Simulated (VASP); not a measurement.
# ZnSe (F-43m) in VASP: further runs

ZnSe is run at these levels: r2SCAN; tasks: single point, relaxation of cell and atoms.

Everything below comes from runs of VASP 6.6.1. Logs are shortened: lines on timing, memory, paths and dates and some standing lists are left out, and cuts for length are marked.

**What was measured.**

“Alloy Disordering Effects on the Thermal Conductivity and Energy Gap Temperature Dependence of Cd1−xZnxSe Ternary Crystals Grown by the Bridgman Method”, 2023, pmc:10253836 reports, for a bulk crystal of ZnSe at 300 K: band gap 2.695 ± 0.003 eV (an exciton energy, a little under the gap).

How close the calculation comes is told below.

## Step 1: The cell of the first run

It takes space group F-43m (No. 216, cubic). The conventional cell has a = 5.666 Å, b = 5.666 Å, c = 5.666 Å, α = 90.00°, β = 90.00°, γ = 90.00°. Zn (site symmetry -43m) has 4 Se at 2.45 Å within 3.2 Å. Se (site symmetry -43m) has 4 Zn at 2.45 Å within 3.2 Å.

## Step 2: Single point, r2SCAN

Input file POSCAR:

```
ZnSe
1.0
    0.0000000000      2.8329305217      2.8329305217
    2.8329305217      0.0000000000      2.8329305217
    2.8329305217      2.8329305217      0.0000000000
Zn Se
1 1
Direct
    0.0000000000      0.0000000000      0.0000000000
    0.2500000000      0.2500000000      0.2500000000
```

Input file INCAR.step1:

```
ALGO = Normal
EDIFF = 1E-4
ENCUT = 520
GGA = PE
ISMEAR = -1
LASPH = True
LCHARG = False
LREAL = False
LWAVE = True
NBANDS = 16
NELM = 100
PREC = Accurate
SIGMA = 0.02
```

Input file INCAR.step2:

```
ALGO = Normal
EDIFF = 1E-7
ENCUT = 520
ISIF = 2
ISMEAR = -1
ISTART = 1
LASPH = True
LCHARG = True
LELF = True
LMIXTAU = True
LREAL = False
LVHAR = True
LWAVE = False
METAGGA = R2SCAN
NBANDS = 16
NELM = 100
PREC = Accurate
SIGMA = 0.02
```

Input file KPOINTS:

```
k-points
0
Gamma
  13 13 13
```

Potentials or basis: VASP PAW PBE potentials, release 64 (Zn, Se).

The run is started by

```sh
$ cat potpaw_PBE.64/Zn/POTCAR potpaw_PBE.64/Se/POTCAR > POTCAR
$ cp INCAR.step1 INCAR
$ mpirun -np 1 vasp_std > vasp.out
$ cp INCAR.step2 INCAR
$ mpirun -np 1 vasp_std > vasp.out
```

OUTCAR:

```text
EDIFF = 1E-7
   ENCUT = 520
   ISIF = 2
   ISMEAR = -1
   ISTART = 1
   LASPH = True
   LREAL = False
   METAGGA = R2SCAN
   NELM = 100
   PREC = Accurate

 ion  position               nearest neighbor table
   1  0.000  0.000  0.000-   2 2.45   2 2.45   2 2.45   2 2.45
   2  0.250  0.250  0.250-   1 2.45   1 2.45   1 2.45   1 2.45

  LATTYP: Found a face centered cubic cell.
 ALAT       =     5.6658610434

  Lattice vectors:

 A1 = (   0.0000000000,   2.8329305217,   2.8329305217)
 A2 = (   2.8329305217,   0.0000000000,   2.8329305217)
 A3 = (   2.8329305217,   2.8329305217,   0.0000000000)

Analysis of symmetry for initial positions (statically):
=====================================================================
 Subroutine PRICEL returns:
 Original cell was already a primitive cell.

 Routine SETGRP: Setting up the symmetry group for a
 face centered cubic supercell.

 Subroutine GETGRP returns: Found 24 space group operations
 (whereof 24 operations were pure point group operations)
 out of a pool of 48 trial point group operations.

The static configuration has the point symmetry T_d .

Analysis of symmetry for dynamics (positions and initial velocities):
=====================================================================
 Subroutine PRICEL returns:
 Original cell was already a primitive cell.

 Routine SETGRP: Setting up the symmetry group for a
 face centered cubic supercell.

 Subroutine GETGRP returns: Found 24 space group operations
 (whereof 24 operations were pure point group operations)
 out of a pool of 48 trial point group operations.

The dynamic configuration has the point symmetry T_d .

 Subroutine INISYM returns: Found 24 space group operations
 (whereof 24 operations are pure point group operations),
 and found     1 'primitive' translations

----------------------------------------------------------------------------------------

                                     Primitive cell

  volume of cell :      45.4713

  direct lattice vectors                    reciprocal lattice vectors
     0.000000000  2.832930522  2.832930522    -0.176495680  0.176495680  0.176495680
     2.832930522  0.000000000  2.832930522     0.176495680 -0.176495680  0.176495680
     2.832930522  2.832930522  0.000000000     0.176495680  0.176495680 -0.176495680

  length of vectors
     4.006368765  4.006368765  4.006368765     0.305699486  0.305699486  0.305699486

  position of ions in fractional coordinates (direct lattice)
     0.000000000  0.000000000  0.000000000
     0.250000000  0.250000000  0.250000000

  ion indices of the primitive-cell ions
   primitive index   ion index
                 1           1
                 2           2

----------------------------------------------------------------------------------------

 KPOINTS: k-points

Automatic generation of k-mesh.
 Grid dimensions read from file:
 generate k-points for:   13   13   13

 Generating k-lattice:

  Cartesian coordinates                     Fractional coordinates (reciprocal lattice)
    -0.013576591  0.013576591  0.013576591     0.076923077  0.000000000  0.000000000
     0.013576591 -0.013576591  0.013576591     0.000000000  0.076923077  0.000000000
     0.013576591  0.013576591 -0.013576591     0.000000000  0.000000000  0.076923077

  Length of vectors
     0.023515345  0.023515345  0.023515345

  Shift w.r.t. Gamma in fractional coordinates (k-lattice)
     0.000000000  0.000000000  0.000000000

 Subroutine IBZKPT returns following result:
 ===========================================

 Found     84 irreducible k-points:

 Following reciprocal coordinates:
            Coordinates               Weight
  0.000000  0.000000  0.000000      1.000000
  0.076923  0.000000  0.000000      8.000000
  0.153846  0.000000  0.000000      8.000000
  0.230769  0.000000  0.000000      8.000000
  0.307692  0.000000  0.000000      8.000000
  0.384615  0.000000  0.000000      8.000000
[... 16 lines left out ...]
  0.384615  0.153846  0.000000     24.000000
  0.461538  0.153846  0.000000     24.000000
 [... further k-points ...]
   k-points           NKPTS =     84   k-points in BZ     NKDIM =     84   number of bands    NBANDS=     16
   number of dos      NEDOS =    301   number of ions     NIONS =      2
   total plane-waves  NPLWV =  27000
   dimension x,y,z NGX =    30 NGY =   30 NGZ =   30
   dimension x,y,z NGXF=    60 NGYF=   60 NGZF=   60
   ions per type =               1   1
   NGX,Y,Z   is equivalent  to a cutoff of  12.45, 12.45, 12.45 a.u.
   NGXF,Y,Z  is equivalent  to a cutoff of  24.90, 24.90, 24.90 a.u.
 SYSTEM =  unknown system
   PREC   = accura    normal or accurate (medium, high low for compatibility)
   ISTART =      1    job   : 0-new  1-cont  2-samecut
   ICHARG =      0    charge: 1-file 2-atom 10-const
   ISPIN  =      1    spin polarized calculation?
   LNONCOLLINEAR =      F non collinear calculations
   LSORBIT =      F    spin-orbit coupling
   LASPH  =      T    aspherical Exc in radial PAW
   ENCUT  =  520.0 eV  38.22 Ry    6.18 a.u.   7.45  7.45  7.45*2*pi/ulx,y,z
   NELM   =    100;   NELMIN=  2; NELMDL=  0     # of ELM steps
   EDIFF  = 0.1E-06   stopping-criterion for ELM
   LREAL  =      F    real-space projection
   EDIFFG = 0.1E-05   stopping-criterion for IOM
   NSW    =      0    number of steps for IOM
   IBRION =     -1    ionic relax: 0-MD 1-quasi-New 2-CG
   NFREE  =      0    steps in history (QN), initial steepest desc. (CG)
   ISIF   =      2    stress and relaxation
   ISYM   =      2    0-nonsym 1-usesym 2-fastsym
   POTIM  = 0.5000    time-step for ionic-motion
   TEBEG  =    0.0;   TEEND  =   0.0 temperature during run
   PSTRESS=    0.0 pullay stress
   NELECT =      18.0000    total number of electrons
   NUPDOWN=      -1.0000    fix difference up-down
   EMIN   =  10.00;   EMAX   =-10.00  energy-range for DOS
   EFERMI =   0.00;   METHOD = LEGACY
   ISMEAR =    -1;   SIGMA  =   0.02  broadening in eV -4-tet -1-fermi 0-gaus
   EFERMI_NEDOS =   21; number of points for ismear=-14 and -15
   IALGO  =     38    algorithm
   IMIX   =      4    mixing-type and parameters
     AMIX     =   0.40;   BMIX     =  1.00
     AMIX_MAG =   1.60;   BMIX_MAG =  1.00
  volume/ion in A,a.u.               =      22.74       153.43
  Fermi-wavevector in a.u.,A,eV,Ry     =   1.202042  2.271531 19.659135  1.444906
  Thomas-Fermi vector in A             =   2.337835
   LORBIT       =      0    0 simple, 1 ext, 2 COOP (PROOUT), +10 PAW based schemes
   METAGGA = R2SCAN    functional components
   LHFCALC =     F    Hartree Fock is set to
   AEXX    =    0.0000 exact exchange contribution
   IVDW    =     0    specifies the selected vdW correction
   LEPSILON=     F    determine dielectric tensor
   LRPA    =     F    only Hartree local field effects (RPA)
 non-spin polarized calculation
  energy-cutoff  :      520.00
  volume of cell :       45.47
 maximum number of plane-waves:      1243
 NGX is ok and might be reduce to    30
   NGX = 15   NGY = 15   NGZ = 15

 number of electron      18.0000011 magnetization

 Free energy of the ion-electron system (eV)
  ---------------------------------------------------
  ext. energy  EPLUGINS =         0.00000000
  ---------------------------------------------------
  free energy    TOTEN  =       -24.90971983 eV

  energy without entropy =      -24.90971983  energy(sigma->0) =      -24.90971983

 E-fermi :   1.7561     XC(G=0):  -9.9246

 val. band max:        1.3056997696   @ k =   0.0000   0.0000   0.0000
 cond. band min:       3.1768325952   @ k =   0.0000   0.0000   0.0000
 fundamental gap:      1.8711328256
 Fermi energy:         1.7560958964

 k-point     1 :       0.0000    0.0000    0.0000
  band No.  band energies     occupation
      1     -12.4140      2.00000
      2      -5.3910      2.00000
      3      -5.3910      2.00000
      4      -5.3909      2.00000
      5      -4.9829      2.00000
      6      -4.9829      2.00000
[... 8 lines left out ...]
     15      13.3358      0.00000
     16      13.3358      0.00000

 k-point     2 :       0.0769    0.0000    0.0000
  band No.  band energies     occupation
      1     -12.3737      2.00000
      2      -5.3882      2.00000
      3      -5.3843      2.00000
      4      -5.3843      2.00000
      5      -4.9835      2.00000
      6      -4.9835      2.00000
[... 8 lines left out ...]
     15      12.9055      0.00000
     16      12.9056      0.00000

 k-point     3 :       0.1538    0.0000    0.0000
  band No.  band energies     occupation
      1     -12.2587      2.00000
      2      -5.3747      2.00000
      3      -5.3664      2.00000
      4      -5.3664      2.00000
      5      -4.9845      2.00000
      6      -4.9845      2.00000
[... 8 lines left out ...]
     15      12.3762      0.00000
     16      12.9734      0.00000

 k-point     4 :       0.2308    0.0000    0.0000
  band No.  band energies     occupation
      1     -12.0873      2.00000
      2      -5.3428      2.00000
      3      -5.3428      2.00000
      4      -5.3357      2.00000
      5      -4.9836      2.00000
      6      -4.9836      2.00000
[... 8 lines left out ...]
     15      12.2549      0.00000
     16      12.7367      0.00000

 k-point     5 :       0.3077    0.0000    0.0000
  band No.  band energies     occupation
      1     -11.8915      2.00000
      2      -5.3203      2.00000
      3      -5.3202      2.00000
      4      -5.2480      2.00000
      5      -4.9790      2.00000
      6      -4.9790      2.00000
[... 8 lines left out ...]
     15      12.7007      0.00000
     16      12.7007      0.00000

 k-point     6 :       0.3846    0.0000    0.0000
  band No.  band energies     occupation
      1     -11.7164      2.00000
      2      -5.3042      2.00000
      3      -5.3042      2.00000
      4      -5.0874      2.00000
      5      -4.9718      2.00000
      6      -4.9718      2.00000
[... 8 lines left out ...]
     15      13.6376      0.00000
     16      13.6376      0.00000

 k-point     7 :       0.4615    0.0000    0.0000
  band No.  band energies     occupation
      1     -11.6114      2.00000
      2      -5.2963      2.00000
      3      -5.2963      2.00000
      4      -4.9662      2.00000
      5      -4.9661      2.00000
      6      -4.8765      2.00000
[... 8 lines left out ...]
     15      14.8047      0.00000
     16      14.8047      0.00000

 k-point     8 :       0.0769    0.0769    0.0000
  band No.  band energies     occupation
      1     -12.3603      2.00000
      2      -5.3937      2.00000
      3      -5.3789      2.00000
      4      -5.3788      2.00000
      5      -4.9876      2.00000
      6      -4.9800      2.00000
[... 8 lines left out ...]
     15      12.5201      0.00000
     16      13.4235      0.00000

 k-point     9 :       0.1538    0.0769    0.0000
  band No.  band energies     occupation
      1     -12.2701      2.00000
      2      -5.3898      2.00000
      3      -5.3620      2.00000
      4      -5.3615      2.00000
      5      -4.9919      2.00000
      6      -4.9776      2.00000
[... 8 lines left out ...]
     15      13.1765      0.00000
     16      13.2034      0.00000
[... 172 lines left out ...]
 k-point    19 :      -0.0769    0.0769    0.0000
  band No.  band energies     occupation
      1     -12.3085      2.00000
      2      -5.3851      2.00000
      3      -5.3763      2.00000
      4      -5.3683      2.00000
      5      -4.9881      2.00000
      6      -4.9806      2.00000
[... 8 lines left out ...]
     15      12.6785      0.00000
     16      12.9812      0.00000

 k-point    20 :       0.1538    0.1538    0.0000
  band No.  band energies     occupation
      1     -12.2068      2.00000
      2      -5.3983      2.00000
      3      -5.3437      2.00000
      4      -5.3437      2.00000
      5      -4.9991      2.00000
      6      -4.9720      2.00000
[... 8 lines left out ...]
     15      13.6846      0.00000
     16      13.8009      0.00000

 k-point    21 :       0.2308    0.1538    0.0000
  band No.  band energies     occupation
      1     -12.0786      2.00000
      2      -5.3894      2.00000
      3      -5.3180      2.00000
      4      -5.3163      2.00000
      5      -5.0033      2.00000
      6      -4.9673      2.00000
[... 8 lines left out ...]
     15      13.6853      0.00000
     16      14.5156      0.00000

 k-point    22 :       0.3077    0.1538    0.0000
  band No.  band energies     occupation
      1     -11.9077      2.00000
      2      -5.3574      2.00000
      3      -5.2917      2.00000
      4      -5.2750      2.00000
      5      -4.9990      2.00000
      6      -4.9628      2.00000
[... 8 lines left out ...]
     15      13.8776      0.00000
     16      14.3951      0.00000

 k-point    23 :       0.3846    0.1538    0.0000
  band No.  band energies     occupation
      1     -11.7291      2.00000
      2      -5.3192      2.00000
      3      -5.2715      2.00000
      4      -5.1926      2.00000
      5      -4.9780      2.00000
      6      -4.9592      2.00000
[... 8 lines left out ...]
     15      14.1912      0.00000
     16      14.5513      0.00000

 k-point    24 :       0.4615    0.1538    0.0000
  band No.  band energies     occupation
      1     -11.5870      2.00000
      2      -5.2978      2.00000
      3      -5.2609      2.00000
      4      -5.0705      2.00000
      5      -4.9594      2.00000
      6      -4.9124      2.00000
[... 8 lines left out ...]
     15      14.5537      0.00000
     16      15.3474      0.00000

 [... further k-points ...]

------------------------ aborting loop because EDIFF is reached ----------------------------------------

  FORCE on cell =-STRESS in cart. coord.  units (eV):
  Direction    XX          YY          ZZ          XY          YZ          ZX
  --------------------------------------------------------------------------------------
  -------------------------------------------------------------------------------------
  Total        0.0228490      0.0228490      0.0228490      0.0000000      0.0000000     -0.0000000
  in kB        0.8050809      0.8050809      0.8050809      0.0000000      0.0000000     -0.0000000
  external PRESSURE =       0.8050809 kB  Pullay stress =       0.0000000 kB

 VOLUME and BASIS-vectors are now :
 -----------------------------------------------------------------------------
  energy-cutoff  :      520.00
  volume of cell :       45.47
      direct lattice vectors                 reciprocal lattice vectors
     0.000000000  2.832930522  2.832930522    -0.176495680  0.176495680  0.176495680
     2.832930522  0.000000000  2.832930522     0.176495680 -0.176495680  0.176495680
     2.832930522  2.832930522  0.000000000     0.176495680  0.176495680 -0.176495680

 POSITION                                       TOTAL-FORCE (eV/Angst)
 -----------------------------------------------------------------------------------
      0.00000      0.00000      0.00000        -0.000000     -0.000000     -0.000000
      1.41647      1.41647      1.41647         0.000000      0.000000      0.000000
 -----------------------------------------------------------------------------------
    total drift:                                0.000022      0.000022      0.000022

  FREE ENERGIE OF THE ION-ELECTRON SYSTEM (eV)
  ---------------------------------------------------
  free  energy   TOTEN  =       -24.9097198307 eV

  energy  without entropy=      -24.9097198307  energy(sigma->0) =      -24.90971983
```

Run time: 4.7 min. Hardware: 1 thread of Intel Xeon 6975P-C (Granite Rapids), shared host; peak memory 0.21 GiB.

What came out:

```yaml
Free_energy: -24.9097 eV
Pressure: 0.1 GPa
Band_gap_on_the_k_mesh: 1.87 eV
```

Levels at points of the mesh, in eV from the valence-band top:
| k point | band 7 | band 8 | band 9 | band 10 | band 11 | band 12 |
| --- | --- | --- | --- | --- | --- | --- |
| (0.00, 0.00, 0.00) | 0.00 | 0.00 | 0.00 | 1.87 | 6.32 | 6.32 |

Caveat: the PAW data sets were made with another functional, which shifts forces and pressure a little; an odd mesh through Γ misses points on the zone boundary, where band edges can lie.

## Step 3: Relaxation of cell and atoms, r2SCAN

Input file POSCAR:

```
ZnSe
1.0
    0.0000000000      2.8338000000      2.8338000000
    2.8338000000      0.0000000000      2.8338000000
    2.8338000000      2.8338000000      0.0000000000
Zn Se
1 1
Direct
    0.0000000000      0.0000000000      0.0000000000
    0.2500000000      0.2500000000      0.2500000000
```

Input file INCAR.step1:

```
SYSTEM = ZnSe
ALGO = Normal ; EDIFF = 1E-4
ENCUT = 600 ; GGA = PE
ISMEAR = -1 ; LASPH = .TRUE.
LCHARG = .FALSE. ; LREAL = .FALSE.
LWAVE = .TRUE. ; NELM = 80
PREC = Accurate ; SIGMA = 0.02
```

Input file INCAR.step2:

```
SYSTEM = ZnSe
ALGO = Normal ; EDIFF = 1E-6
EDIFFG = -0.02 ; ENCUT = 600
IBRION = 2 ; ISIF = 3
ISMEAR = -1 ; ISTART = 1
LASPH = .TRUE. ; LCHARG = .FALSE.
LMIXTAU = .TRUE. ; LREAL = .FALSE.
LWAVE = .FALSE. ; METAGGA = R2SCAN
NELM = 80 ; NSW = 80
PREC = Accurate ; SIGMA = 0.02
```

Input file KPOINTS:

```
k-points
0
G
  13 13 13
  0 0 0
```

Potentials or basis: VASP PAW PBE potentials, release 64 (Zn, Se).

The run is started by

```sh
$ cat potpaw_PBE.64/Zn/POTCAR potpaw_PBE.64/Se/POTCAR > POTCAR
$ cp INCAR.step1 INCAR
$ mpirun -np 1 vasp_std > vasp.out
$ cp INCAR.step2 INCAR
$ mpirun -np 1 vasp_std > vasp.out
```

Run time: 2.5 min. Hardware: 1 thread of Intel Xeon 6975P-C (Granite Rapids), shared host; peak memory 0.23 GiB.

Results (log left out):

```yaml
Free_energy: -24.9112 eV
Pressure_after_relaxing: 0.0 GPa
Band_gap_on_the_k_mesh: 1.87 eV
```

Final structure:
```cif
data_structure
_symmetry_space_group_name_H-M 'P 1'
_symmetry_Int_Tables_number 1
_cell_length_a 4.0076
_cell_length_b 4.0076
_cell_length_c 4.0076
_cell_angle_alpha 60.000
_cell_angle_beta 60.000
_cell_angle_gamma 60.000
_cell_volume 45.51
loop_
_atom_site_label
_atom_site_type_symbol
_atom_site_fract_x
_atom_site_fract_y
_atom_site_fract_z
_atom_site_occupancy
Zn1 Zn 0.00000 0.00000 0.00000 1
Se1 Se 0.25000 0.25000 0.25000 1
```

Levels at points of the mesh, in eV from the valence-band top:
| k point | band 5 | band 6 | band 7 | band 8 | band 9 | band 10 | band 11 | band 12 | band 13 |
| --- | --- | --- | --- | --- | --- | --- | --- | --- | --- |
| (0.00, 0.00, 0.00) | -6.29 | -6.29 | 0.00 | 0.00 | 0.00 | 1.87 | 6.32 | 6.32 | 6.32 |

Caveat: the relaxation stopped at its first step, so nothing moved; the PAW data sets were made with another functional, which shifts forces and pressure a little; an odd mesh through Γ misses points on the zone boundary, where band edges can lie. r2SCAN opens gaps a little over a GGA but as a rule still falls short of measured ones.

## Step 4: How close it comes

Step 2. Measured gap of ZnSe: 2.695 eV (an exciton energy, a little under the gap; 300 K; “Alloy Disordering Effects on the Thermal Conductivity and Energy Gap Temperature Dependence of Cd1−xZnxSe Ternary Crystals Grown by the Bridgman Method”, 2023, pmc:10253836). This calculation gives 1.87 eV (-0.82 eV). Spin-orbit coupling on Se is left out. The value is that of r2SCAN on a finite k mesh, which can miss the band edges, without temperature or zero-point motion.
